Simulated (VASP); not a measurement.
# BaAlSiH (P3m1) in VASP: further runs, part 2 of 2

VASP 6.6.1. Earlier steps stand in the parts before.

### Step 4. Single point, r2SCAN (in-plane strain -0.02)

POSCAR

```
BaAlSiH
1.0
    4.2315011959      0.0000000000      0.0000000000
   -2.1157505979      3.6645875318      0.0000000000
    0.0000000000      0.0000000000      5.3216961065
Ba Al Si H
1 1 1 1
Direct
    0.0000000000      0.0000000000      0.0012868879
    0.6666666667      0.3333333333      0.4632894454
    0.3333333333      0.6666666667      0.5433182445
    0.6666666667      0.3333333333      0.1350064223
```

INCAR.step1

```
ALGO = Normal
EDIFF = 1E-5
ENCUT = 550
GGA = PE
GGA_COMPAT = F
ISMEAR = 0
LASPH = T
LCHARG = F
LREAL = F
LWAVE = T
NBANDS = 17
NELM = 120
PREC = Accurate
SIGMA = 0.01
```

INCAR.step2

```
ALGO = Normal
EDIFF = 1E-6
ENCUT = 550
GGA_COMPAT = F
ISIF = 2
ISMEAR = 0
ISTART = 1
LASPH = T
LCHARG = T
LELF = T
LMIXTAU = T
LREAL = F
LVHAR = T
LWAVE = F
METAGGA = R2SCAN
NBANDS = 17
NELM = 120
PREC = Accurate
SIGMA = 0.01
```

KPOINTS

```
k-points
0
Gamma
  6 6 4
```

Potentials or basis: VASP PAW PBE potentials, release 64 (Ba_sv, Al, Si, H).

Command:

```sh
cat potpaw_PBE.64/Ba_sv/POTCAR potpaw_PBE.64/Al/POTCAR potpaw_PBE.64/Si/POTCAR potpaw_PBE.64/H/POTCAR > POTCAR
cp INCAR.step1 INCAR
mpirun -np 1 vasp_std > vasp.out
cp INCAR.step2 INCAR
mpirun -np 1 vasp_std > vasp.out
```

OUTCAR:

```text
EDIFF = 1E-6
   ENCUT = 550
   ISIF = 2
   ISMEAR = 0
   ISTART = 1
   LASPH = T
   LREAL = F
   METAGGA = R2SCAN
   NELM = 120
   PREC = Accurate

 ion  position               nearest neighbor table
   1  0.000  0.000  0.001-   4 2.54   4 2.54   4 2.54   3 3.45   3 3.45   3 3.45   2 3.47   2 3.47
                             2 3.47   2 3.76   2 3.76   2 3.76   3 3.78   3 3.78   3 3.78
   2  0.667  0.333  0.463-   4 1.75   3 2.48   3 2.48   3 2.48   1 3.47   1 3.47   1 3.47   1 3.76
                             1 3.76   1 3.76
   3  0.333  0.667  0.543-   2 2.48   2 2.48   2 2.48   1 3.45   1 3.45   1 3.45   1 3.78   1 3.78
                             1 3.78
   4  0.667  0.333  0.135-   2 1.75   1 2.54   1 2.54   1 2.54

  LATTYP: Found a hexagonal cell.
 ALAT       =     4.2315011959
 C/A-ratio  =     1.2576378595

  Lattice vectors:

 A1 = (   4.2315011959,   0.0000000000,   0.0000000000)
 A2 = (  -2.1157505979,   3.6645875318,   0.0000000000)
 A3 = (   0.0000000000,   0.0000000000,   5.3216961065)

Analysis of symmetry for initial positions (statically):
[... 177 lines left out ...]

 val. band max:        3.8321175786   @ k =   0.0000   0.0000   0.5000
 cond. band min:       4.8301918713   @ k =   0.5000  -0.0000   0.0000
 fundamental gap:      0.9980742927
 Fermi energy:         3.9644442390

 k-point     1 :       0.0000    0.0000    0.0000
  band No.  band energies     occupation
      1     -24.3963      2.00000
      2      -9.3814      2.00000
      3      -8.9536      2.00000
      4      -8.9536      2.00000
      5      -5.4094      2.00000
      6      -0.5162      2.00000
[... 457 lines left out ...]
      4      -9.2619      2.00000
      5      -3.1990      2.00000
      6      -2.2267      2.00000
[... 9 lines left out ...]
     16       9.6134      0.00000
     17      10.3312      0.00000

------------------------ aborting loop because EDIFF is reached ----------------------------------------

  FORCE on cell =-STRESS in cart. coord.  units (eV):
  Direction    XX          YY          ZZ          XY          YZ          ZX
  --------------------------------------------------------------------------------------
  -------------------------------------------------------------------------------------
  Total        1.8628137      1.8628137      0.0803254      0.0000000     -0.0000000      0.0000000
  in kB       36.1668232     36.1668232      1.5595308      0.0000000     -0.0000000      0.0000000
  external PRESSURE =      24.6310591 kB  Pullay stress =       0.0000000 kB

 VOLUME and BASIS-vectors are now :
 -----------------------------------------------------------------------------
  energy-cutoff  :      550.00
  volume of cell :       82.52
      direct lattice vectors                 reciprocal lattice vectors
     4.231501196  0.000000000  0.000000000     0.236322750  0.136441003  0.000000000
    -2.115750598  3.664587532  0.000000000     0.000000000  0.272882007  0.000000000
     0.000000000  0.000000000  5.321696107     0.000000000  0.000000000  0.187910016

 POSITION                                       TOTAL-FORCE (eV/Angst)
 -----------------------------------------------------------------------------------
      0.00000      0.00000      0.00685        -0.000000     -0.000000     -0.007184
      2.11575      1.22153      2.46549        -0.000000      0.000000     -0.092460
     -0.00000      2.44306      2.89137         0.000000      0.000000     -0.031641
      2.11575      1.22153      0.71846        -0.000000     -0.000000      0.131285
 -----------------------------------------------------------------------------------
    total drift:                               -0.000000      0.000000      0.002800

  FREE ENERGIE OF THE ION-ELECTRON SYSTEM (eV)
  ---------------------------------------------------
  free  energy   TOTEN  =       -47.4474395327 eV

  energy  without entropy=      -47.4474395327  energy(sigma->0) =      -47.44743953
```

OUTCAR.step1:

```text
EDIFF = 1E-5
   ENCUT = 550
   GGA = PE
   ISMEAR = 0
[... 709 lines left out ...]
      0.00000      0.00000      0.00685         0.000000      0.000000     -0.018814
      2.11575      1.22153      2.46549        -0.000000      0.000000      0.000038
     -0.00000      2.44306      2.89137         0.000000     -0.000000      0.005499
      2.11575      1.22153      0.71846         0.000000      0.000000      0.013277
 -----------------------------------------------------------------------------------
    total drift:                               -0.000000      0.000000      0.000285

  FREE ENERGIE OF THE ION-ELECTRON SYSTEM (eV)
  ---------------------------------------------------
  free  energy   TOTEN  =       -16.1462666369 eV

  energy  without entropy=      -16.1462666369  energy(sigma->0) =      -16.14626664
```

OSZICAR.step1:

```text
N       E                     dE             d eps       ncg     rms          rms(c)
DAV:   1     0.671675768276E+02    0.67168E+02   -0.75596E+03   816   0.938E+02
DAV:   2    -0.123501428203E+02   -0.79518E+02   -0.75745E+02  1080   0.154E+02
DAV:   3    -0.166550992877E+02   -0.43050E+01   -0.42837E+01  1051   0.351E+01
DAV:   4    -0.167512699544E+02   -0.96171E-01   -0.96138E-01  1188   0.521E+00
DAV:   5    -0.167533655300E+02   -0.20956E-02   -0.20955E-02  1189   0.647E-01    0.618E+00
DAV:   6    -0.162578913891E+02    0.49547E+00   -0.43569E-01  1030   0.335E+00    0.366E+00
DAV:   7    -0.161436021753E+02    0.11429E+00   -0.54706E-01  1039   0.377E+00    0.785E-01
DAV:   8    -0.161452499702E+02   -0.16478E-02   -0.58461E-02   901   0.126E+00    0.273E-01
DAV:   9    -0.161460777722E+02   -0.82780E-03   -0.23649E-03  1021   0.322E-01    0.100E-01
DAV:  10    -0.161462310647E+02   -0.15329E-03   -0.23928E-04  1068   0.103E-01    0.482E-02
DAV:  11    -0.161462676958E+02   -0.36631E-04   -0.58271E-05  1006   0.455E-02    0.112E-02
DAV:  12    -0.161462666369E+02    0.10589E-05   -0.87583E-06   769   0.179E-02
   1 F= -.16146267E+02 E0= -.16146267E+02  d E =-.150597E-72
```

Wall time 84 s (1 thread of Intel Xeon 8481C, shared host); peak memory 0.24 GiB.

What came out:

```yaml
Free_energy: -47.4474 eV
Pressure: 2.5 GPa
Largest_force: 0.131 eV/Å
Band_gap_on_the_k_mesh: 1.00 eV (least direct gap 1.60 eV)
```

Forces on the atoms (eV/Å):
```
Ba   0.000  0.000 -0.007
Al   0.000  0.000 -0.092
Si   0.000  0.000 -0.032
H    0.000  0.000  0.131
```

Stress tensor (GPa, compression positive):
```
3.62 0.00 0.00
0.00 3.62 0.00
0.00 0.00 0.16
```

Caveat: the cell differs from its parent crystal (in-plane strain -0.02); the PAW data sets were made with another functional, which shifts forces and pressure a little; spin-orbit coupling is left out, which moves the levels of the heavy elements.

### Step 5. Summary

| cell | gap on the mesh (eV) | pressure (GPa) | largest force (eV/Å) |
| --- | --- | --- | --- |
| a = 4.339, b = 4.339, c = 5.236 Å, angles 90.0, 90.0, 120.0°, 4 atoms, atomic positions A | 0.95 | -0.1 | 0.03 |
| a = 4.339, b = 4.339, c = 5.243 Å, angles 90.0, 90.0, 120.0°, 4 atoms, atomic positions B | 0.95 | -0.2 | 0.04 |
| a = 4.232, b = 4.232, c = 5.322 Å, angles 90.0, 90.0, 120.0°, 4 atoms, atomic positions B | 1.00 | 2.5 | 0.13 |

Alike in all rows: task single point; level r2SCAN; potentials or basis VASP PAW PBE potentials, release 64 (Ba_sv, Al, Si, H); no spin polarisation; k mesh 6 × 6 × 4; cutoff (eV) 550; smearing gaussian 0.01 eV.

Caveats: the PAW data sets were made with another functional, which shifts forces and pressure a little; spin-orbit coupling is left out, which moves the levels of the heavy elements.

Absolute energies hang on the potentials; compare differences alone.
